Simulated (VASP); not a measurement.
# LaTe (Fm-3m) in VASP: notebook, part 2 of 2

VASP 6.6.1. The steps go on from the part before.

### 4 Single point, PBEsol

This run uses another cell than the first one, of 33.32 Å³/atom.

The input, INCAR:

```
  PREC = Accurate
  ENCUT = 520
  EDIFF = 1E-6
  ISMEAR = -1
  SIGMA = 0.15
  LREAL = F
  LASPH = T
  NELM = 100
  ALGO = Normal
  ISIF = 2
  LWAVE = F
  LCHARG = F
  GGA = PS
  NBANDS = 16
```

The input, KPOINTS:

```
regular mesh
0
Gamma
  6 6 6
```

The input, POSCAR:

```
LaTe
1.0
    0.0000000000      3.2180000000      3.2180000000
    3.2180000000      0.0000000000      3.2180000000
    3.2180000000      3.2180000000      0.0000000000
La Te
1 1
Direct
    0.0000000000      0.0000000000      0.0000000000
    0.5000000000      0.5000000000      0.5000000000
```

Potentials or basis: VASP PAW PBE potentials, release 64 (La, Te).

Launch:

```sh
> cat potpaw_PBE.64/La/POTCAR potpaw_PBE.64/Te/POTCAR > POTCAR
> mpirun -np 1 vasp_std > vasp.out
```

OUTCAR:

```text
PREC = Accurate
   ENCUT = 520
   EDIFF = 1E-6
   ISMEAR = -1
   LREAL = F
   LASPH = T
   NELM = 100
   ISIF = 2
   GGA = PS

 ion  position               nearest neighbor table
   1  0.000  0.000  0.000-   2 3.22   2 3.22   2 3.22   2 3.22   2 3.22   2 3.22
   2  0.500  0.500  0.500-   1 3.22   1 3.22   1 3.22   1 3.22   1 3.22   1 3.22

  LATTYP: Found a face centered cubic cell.
 ALAT       =     6.4360000000

  Lattice vectors:

 A1 = (   0.0000000000,   3.2180000000,   3.2180000000)
 A2 = (   3.2180000000,   0.0000000000,   3.2180000000)
 A3 = (   3.2180000000,   3.2180000000,   0.0000000000)

Analysis of symmetry for initial positions (statically):
=====================================================================
 Subroutine PRICEL returns:
 Original cell was already a primitive cell.

 Routine SETGRP: Setting up the symmetry group for a
 face centered cubic supercell.

 Subroutine GETGRP returns: Found 48 space group operations
 (whereof 48 operations were pure point group operations)
 out of a pool of 48 trial point group operations.

The static configuration has the point symmetry O_h .

Analysis of symmetry for dynamics (positions and initial velocities):
=====================================================================
 Subroutine PRICEL returns:
 Original cell was already a primitive cell.

 Routine SETGRP: Setting up the symmetry group for a
 face centered cubic supercell.

 Subroutine GETGRP returns: Found 48 space group operations
 (whereof 48 operations were pure point group operations)
 out of a pool of 48 trial point group operations.

The dynamic configuration has the point symmetry O_h .

 Subroutine INISYM returns: Found 48 space group operations
 (whereof 48 operations are pure point group operations),
 and found     1 'primitive' translations

----------------------------------------------------------------------------------------

                                     Primitive cell

  volume of cell :      66.6482

  direct lattice vectors                    reciprocal lattice vectors
     0.000000000  3.218000000  3.218000000    -0.155376010  0.155376010  0.155376010
     3.218000000  0.000000000  3.218000000     0.155376010 -0.155376010  0.155376010
     3.218000000  3.218000000  0.000000000     0.155376010  0.155376010 -0.155376010

  length of vectors
     4.550939244  4.550939244  4.550939244     0.269119144  0.269119144  0.269119144

  position of ions in fractional coordinates (direct lattice)
     0.000000000  0.000000000  0.000000000
     0.500000000  0.500000000  0.500000000

  ion indices of the primitive-cell ions
   primitive index   ion index
                 1           1
                 2           2

----------------------------------------------------------------------------------------

 KPOINTS: regular mesh

Automatic generation of k-mesh.
 Grid dimensions read from file:
 generate k-points for:    6    6    6

 Generating k-lattice:

  Cartesian coordinates                     Fractional coordinates (reciprocal lattice)
    -0.025896002  0.025896002  0.025896002     0.166666667  0.000000000  0.000000000
     0.025896002 -0.025896002  0.025896002     0.000000000  0.166666667  0.000000000
     0.025896002  0.025896002 -0.025896002     0.000000000  0.000000000  0.166666667

  Length of vectors
     0.044853191  0.044853191  0.044853191

  Shift w.r.t. Gamma in fractional coordinates (k-lattice)
     0.000000000  0.000000000  0.000000000

 Subroutine IBZKPT returns following result:
 ===========================================

 Found     16 irreducible k-points:

 Following reciprocal coordinates:
            Coordinates               Weight
  0.000000  0.000000  0.000000      1.000000
  0.166667  0.000000  0.000000      8.000000
  0.333333  0.000000  0.000000      8.000000
  0.500000  0.000000  0.000000      4.000000
  0.166667  0.166667  0.000000      6.000000
  0.333333  0.166667  0.000000     24.000000
[... 8 lines left out ...]
 -0.333333  0.333333  0.166667     24.000000
 -0.333333  0.500000  0.166667     12.000000
   k-points           NKPTS =     16   k-points in BZ     NKDIM =     16   number of bands    NBANDS=     16
   number of dos      NEDOS =    301   number of ions     NIONS =      2
   total plane-waves  NPLWV =  46656
   dimension x,y,z NGX =    36 NGY =   36 NGZ =   36
   dimension x,y,z NGXF=    72 NGYF=   72 NGZF=   72
   ions per type =               1   1
   NGX,Y,Z   is equivalent  to a cutoff of  13.15, 13.15, 13.15 a.u.
   NGXF,Y,Z  is equivalent  to a cutoff of  26.30, 26.30, 26.30 a.u.
 SYSTEM =  unknown system
   PREC   = accura    normal or accurate (medium, high low for compatibility)
   ISTART =      0    job   : 0-new  1-cont  2-samecut
   ICHARG =      2    charge: 1-file 2-atom 10-const
   ISPIN  =      1    spin polarized calculation?
   LNONCOLLINEAR =      F non collinear calculations
   LSORBIT =      F    spin-orbit coupling
   LASPH  =      T    aspherical Exc in radial PAW
   ENCUT  =  520.0 eV  38.22 Ry    6.18 a.u.   8.46  8.46  8.46*2*pi/ulx,y,z
   NELM   =    100;   NELMIN=  2; NELMDL= -5     # of ELM steps
   EDIFF  = 0.1E-05   stopping-criterion for ELM
   LREAL  =      F    real-space projection
   EDIFFG = 0.1E-04   stopping-criterion for IOM
   NSW    =      0    number of steps for IOM
   IBRION =     -1    ionic relax: 0-MD 1-quasi-New 2-CG
   NFREE  =      0    steps in history (QN), initial steepest desc. (CG)
   ISIF   =      2    stress and relaxation
   ISYM   =      2    0-nonsym 1-usesym 2-fastsym
   POTIM  = 0.5000    time-step for ionic-motion
   TEBEG  =    0.0;   TEEND  =   0.0 temperature during run
   PSTRESS=    0.0 pullay stress
   NELECT =      17.0000    total number of electrons
   NUPDOWN=      -1.0000    fix difference up-down
   EMIN   =  10.00;   EMAX   =-10.00  energy-range for DOS
   EFERMI =   0.00;   METHOD = LEGACY
   ISMEAR =    -1;   SIGMA  =   0.15  broadening in eV -4-tet -1-fermi 0-gaus
   EFERMI_NEDOS =   21; number of points for ismear=-14 and -15
   IALGO  =     38    algorithm
   IMIX   =      4    mixing-type and parameters
     AMIX     =   0.40;   BMIX     =  1.00
     AMIX_MAG =   1.60;   BMIX_MAG =  1.00
  volume/ion in A,a.u.               =      33.32       224.88
  Fermi-wavevector in a.u.,A,eV,Ry     =   1.038234  1.961977 14.666116  1.077929
  Thomas-Fermi vector in A             =   2.172708
   LORBIT       =      0    0 simple, 1 ext, 2 COOP (PROOUT), +10 PAW based schemes
   GGA     = PS    functional components
   LHFCALC =     F    Hartree Fock is set to
   AEXX    =    0.0000 exact exchange contribution
   IVDW    =     0    specifies the selected vdW correction
   LEPSILON=     F    determine dielectric tensor
   LRPA    =     F    only Hartree local field effects (RPA)
 non-spin polarized calculation
  energy-cutoff  :      520.00
  volume of cell :       66.65
 maximum number of plane-waves:      1820
 NGX is ok and might be reduce to    36
   NGX = 17   NGY = 17   NGZ = 17

 number of electron      16.9999999 magnetization

 Free energy of the ion-electron system (eV)
  ---------------------------------------------------
  ext. energy  EPLUGINS =         0.00000000
  ---------------------------------------------------
  free energy    TOTEN  =       -12.12243904 eV

  energy without entropy =      -12.02995218  energy(sigma->0) =      -12.07619561

 E-fermi :   8.2135     XC(G=0):  -9.6807

 val. band max:        8.1880656806   @ k =   0.0000   0.0000   0.0000
 cond. band min:       8.2564908114   @ k =   0.1667   0.0000   0.0000
 fundamental gap:      0.0684251308
 Fermi energy:         8.2135396335

 k-point     1 :       0.0000    0.0000    0.0000
  band No.  band energies     occupation
      1     -25.1859      2.00000
      2      -8.8526      2.00000
      3      -8.8526      2.00000
      4      -8.8526      2.00000
      5      -4.0985      2.00000
      6       5.9352      2.00000
[... 8 lines left out ...]
     15       9.7460      0.00007
     16       9.8362      0.00004
[... 267 lines left out ...]
 k-point    16 :      -0.3333    0.5000    0.1667
  band No.  band energies     occupation
      1     -25.1553      2.00000
      2      -9.1032      2.00000
      3      -9.0149      2.00000
      4      -9.0090      2.00000
      5      -3.5363      2.00000
      6       4.4856      2.00000
[... 8 lines left out ...]
     15       9.8002      0.00005
     16      10.1442      0.00001

------------------------ aborting loop because EDIFF is reached ----------------------------------------

  FORCE on cell =-STRESS in cart. coord.  units (eV):
  Direction    XX          YY          ZZ          XY          YZ          ZX
  --------------------------------------------------------------------------------------
  -------------------------------------------------------------------------------------
  Total       -0.4736064     -0.4736064     -0.4736064     -0.0000000      0.0000000     -0.0000000
  in kB      -11.3851833    -11.3851833    -11.3851833     -0.0000000      0.0000000     -0.0000000
  external PRESSURE =     -11.3851833 kB  Pullay stress =       0.0000000 kB

 VOLUME and BASIS-vectors are now :
 -----------------------------------------------------------------------------
  energy-cutoff  :      520.00
  volume of cell :       66.65
      direct lattice vectors                 reciprocal lattice vectors
     0.000000000  3.218000000  3.218000000    -0.155376010  0.155376010  0.155376010
     3.218000000  0.000000000  3.218000000     0.155376010 -0.155376010  0.155376010
     3.218000000  3.218000000  0.000000000     0.155376010  0.155376010 -0.155376010

 POSITION                                       TOTAL-FORCE (eV/Angst)
 -----------------------------------------------------------------------------------
      0.00000      0.00000      0.00000         0.000000     -0.000000      0.000000
      3.21800      3.21800      3.21800        -0.000000      0.000000     -0.000000
 -----------------------------------------------------------------------------------
    total drift:                                0.000000      0.000000      0.000000

  FREE ENERGIE OF THE ION-ELECTRON SYSTEM (eV)
  ---------------------------------------------------
  free  energy   TOTEN  =       -12.1224390355 eV

  energy  without entropy=      -12.0299521848  energy(sigma->0) =      -12.07619561
```

OSZICAR:

```text
N       E                     dE             d eps       ncg     rms          rms(c)
DAV:   1     0.138558666948E+03    0.13856E+03   -0.58347E+03   512   0.127E+03
DAV:   2     0.223099161339E+01   -0.13633E+03   -0.12221E+03   688   0.189E+02
DAV:   3    -0.113792166637E+02   -0.13610E+02   -0.13405E+02   696   0.953E+01
DAV:   4    -0.121711135144E+02   -0.79190E+00   -0.78736E+00   952   0.177E+01
DAV:   5    -0.121849319380E+02   -0.13818E-01   -0.13541E-01   600   0.227E+00    0.347E+00
DAV:   6    -0.121300267083E+02    0.54905E-01   -0.16992E-01   800   0.369E+00    0.227E+00
DAV:   7    -0.121202173150E+02    0.98094E-02   -0.23028E-02   816   0.938E-01    0.102E+00
DAV:   8    -0.121210935101E+02   -0.87620E-03   -0.13240E-02   736   0.744E-01    0.148E-01
DAV:   9    -0.121218892962E+02   -0.79579E-03   -0.40360E-03   984   0.377E-01    0.105E-01
DAV:  10    -0.121221787480E+02   -0.28945E-03   -0.52804E-04   816   0.148E-01    0.727E-02
DAV:  11    -0.121224060310E+02   -0.22728E-03   -0.10065E-03   704   0.191E-01    0.227E-02
DAV:  12    -0.121224256595E+02   -0.19629E-04   -0.14664E-04   968   0.674E-02    0.205E-02
DAV:  13    -0.121224338384E+02   -0.81788E-05   -0.18621E-05   760   0.242E-02    0.171E-02
DAV:  14    -0.121224389580E+02   -0.51197E-05   -0.54687E-05   784   0.445E-02    0.880E-03
DAV:  15    -0.121224390355E+02   -0.77481E-07   -0.48059E-06   736   0.153E-02
   1 F= -.12122439E+02 E0= -.12076196E+02  d E =-.924869E-01
```

Run time: 25 s. Hardware: 1 thread of Intel Xeon Platinum 8375C at 2.90GHz (Ice Lake), shared host; peak memory 0.21 GiB.

Results:

```yaml
Free_energy: -12.1224 eV
Pressure: -1.1 GPa
Band_gap_on_the_k_mesh: zero (an odd number of electrons rules out a gap without spin polarisation)
```

Caveat: the PAW data sets were made with another functional, which shifts forces and pressure a little; spin-orbit coupling is left out, which moves the levels of the heavy elements.

### 5 Single point, PBEsol

This run uses another cell than the first one, of 34.32 Å³/atom.

The input, INCAR:

```
SYSTEM = LaTe
PREC = Accurate ; ENCUT = 520
EDIFF = 1E-6 ; ISMEAR = -1
SIGMA = 0.15 ; LREAL = .False.
LASPH = .True. ; NELM = 60
ALGO = Normal ; ISIF = 2
LWAVE = .False. ; LCHARG = .True.
GGA = PS ; LELF = .True.
LVHAR = .True. ; NBANDS = 16
```

The input, KPOINTS:

```
Automatic mesh
0
Gamma
  6 6 6
  0 0 0
```

The input, POSCAR:

```
LaTe
1.0
    0.0000000000      3.2498634584      3.2498634584
    3.2498634584      0.0000000000      3.2498634584
    3.2498634584      3.2498634584      0.0000000000
La Te
1 1
Direct
    0.0000000000      0.0000000000      0.0000000000
    0.5000000000      0.5000000000      0.5000000000
```

Launch:

```sh
> cat potpaw_PBE.64/La/POTCAR potpaw_PBE.64/Te/POTCAR > POTCAR
> mpirun -np 1 vasp_std > vasp.out
```

Wall time 28 s (1 thread of Intel Xeon Platinum 8375C at 2.90GHz (Ice Lake), shared host); peak memory 0.22 GiB.

It converged, with:

```
Free energy            : -12.0984 eV
Pressure               : -2.7 GPa
Band gap on the k mesh : zero (an odd number of electrons rules out a gap without spin polarisation)
```

Levels at points of the mesh, in eV from the Fermi level:
| k point | band 5 | band 6 | band 7 | band 8 | band 9 | band 10 | band 11 | band 12 |
| --- | --- | --- | --- | --- | --- | --- | --- | --- |
| (0.00, 0.00, 0.00) | -12.25 | -2.29 | -2.29 | -2.29 | -0.01 | -0.01 | -0.01 | 0.62 |
| (0.50, 0.00, 0.00) | -11.24 | -5.17 | -3.83 | -3.83 | 0.81 | 1.19 | 1.19 | 1.40 |
| (0.50, 0.50, 0.00) | -11.91 | -3.67 | -2.72 | -2.72 | -1.56 | 1.28 | 1.29 | 1.36 |

Caveat: the PAW data sets were made with another functional, which shifts forces and pressure a little; spin-orbit coupling is left out, which moves the levels of the heavy elements.

### 6 Single point, PBEsol

This run uses another cell than the first one, of 35.32 Å³/atom.

The input, INCAR:

```
ALGO     = Normal         # electronic algorithm
EDIFF    = 1E-7           # SCF threshold, eV
ENCUT    = 520            # plane-wave cutoff, eV
GGA      = PS             # functional
ISIF     = 2              # what is computed and relaxed
ISMEAR   = -1             # smearing method
LASPH    = T              # aspherical terms in the spheres
LCHARG   = F              # write CHGCAR
LREAL    = F              # projectors in reciprocal space
LWAVE    = F              # write WAVECAR
NBANDS   = 16             # bands
NELM     = 60             # most SCF steps
PREC     = Accurate       # precision mode
SIGMA    = 0.15           # smearing width, eV
```

The input, KPOINTS:

```
k-points
0
Gamma
  6 6 6
```

The input, POSCAR:

```
LaTe
1.0
    0.0000000000      3.2811140626      3.2811140626
    3.2811140626      0.0000000000      3.2811140626
    3.2811140626      3.2811140626      0.0000000000
La Te
1 1
Direct
    0.0000000000      0.0000000000      0.0000000000
    0.5000000000      0.5000000000      0.5000000000
```

Potentials or basis: VASP PAW PBE potentials, release 64 (La, Te).

Launch:

```sh
> cat potpaw_PBE.64/La/POTCAR potpaw_PBE.64/Te/POTCAR > POTCAR
> mpirun -np 1 vasp_std > vasp.out
```

Wall time 27 s (1 thread of Intel Xeon Platinum 8375C at 2.90GHz (Ice Lake), shared host); peak memory 0.21 GiB.

The run converged. Its results:

* Free energy: -12.0568 eV
* Pressure: -4.0 GPa
* Band gap on the k mesh: zero (an odd number of electrons rules out a gap without spin polarisation)

Levels at points of the mesh, in eV from the Fermi level:
```tsv
k point	band 5	band 6	band 7	band 8	band 9	band 10	band 11	band 12
(0.00, 0.00, 0.00)	-12.19	-2.30	-2.30	-2.30	0.00	0.00	0.00	0.60
(0.50, 0.00, 0.00)	-11.27	-5.09	-3.77	-3.77	0.77	1.12	1.12	1.31
(0.50, 0.50, 0.00)	-11.86	-3.68	-2.74	-2.74	-1.50	1.21	1.21	1.28
```

Caveat: the cell stands under tension; the PAW data sets were made with another functional, which shifts forces and pressure a little; spin-orbit coupling is left out, which moves the levels of the heavy elements.

### 7 The runs side by side

| cell | gap on the mesh (eV) | pressure (GPa) |
| --- | --- | --- |
| a = 4.458 Å, angles 60.0°, 2 atoms | none | 2.8 |
| a = 4.505 Å, angles 60.0°, 2 atoms | none | 0.7 |
| a = 4.551 Å, angles 60.0°, 2 atoms | none | -1.1 |
| a = 4.596 Å, angles 60.0°, 2 atoms | none | -2.7 |
| a = 4.640 Å, angles 60.0°, 2 atoms | none | -4.0 |

Alike in all rows: task single point; level PBEsol; potentials or basis VASP PAW PBE potentials, release 64 (La, Te); no spin polarisation; k mesh 6 × 6 × 6; cutoff (eV) 520; smearing fermi-dirac 0.15 eV.

Caveats: the PAW data sets were made with another functional, which shifts forces and pressure a little; spin-orbit coupling is left out, which moves the levels of the heavy elements; the cell stands under tension (at least some runs).

Absolute energies hang on the potentials; compare differences alone.

The gap in the log of VASP goes by the Fermi energy; the results here count the filled bands.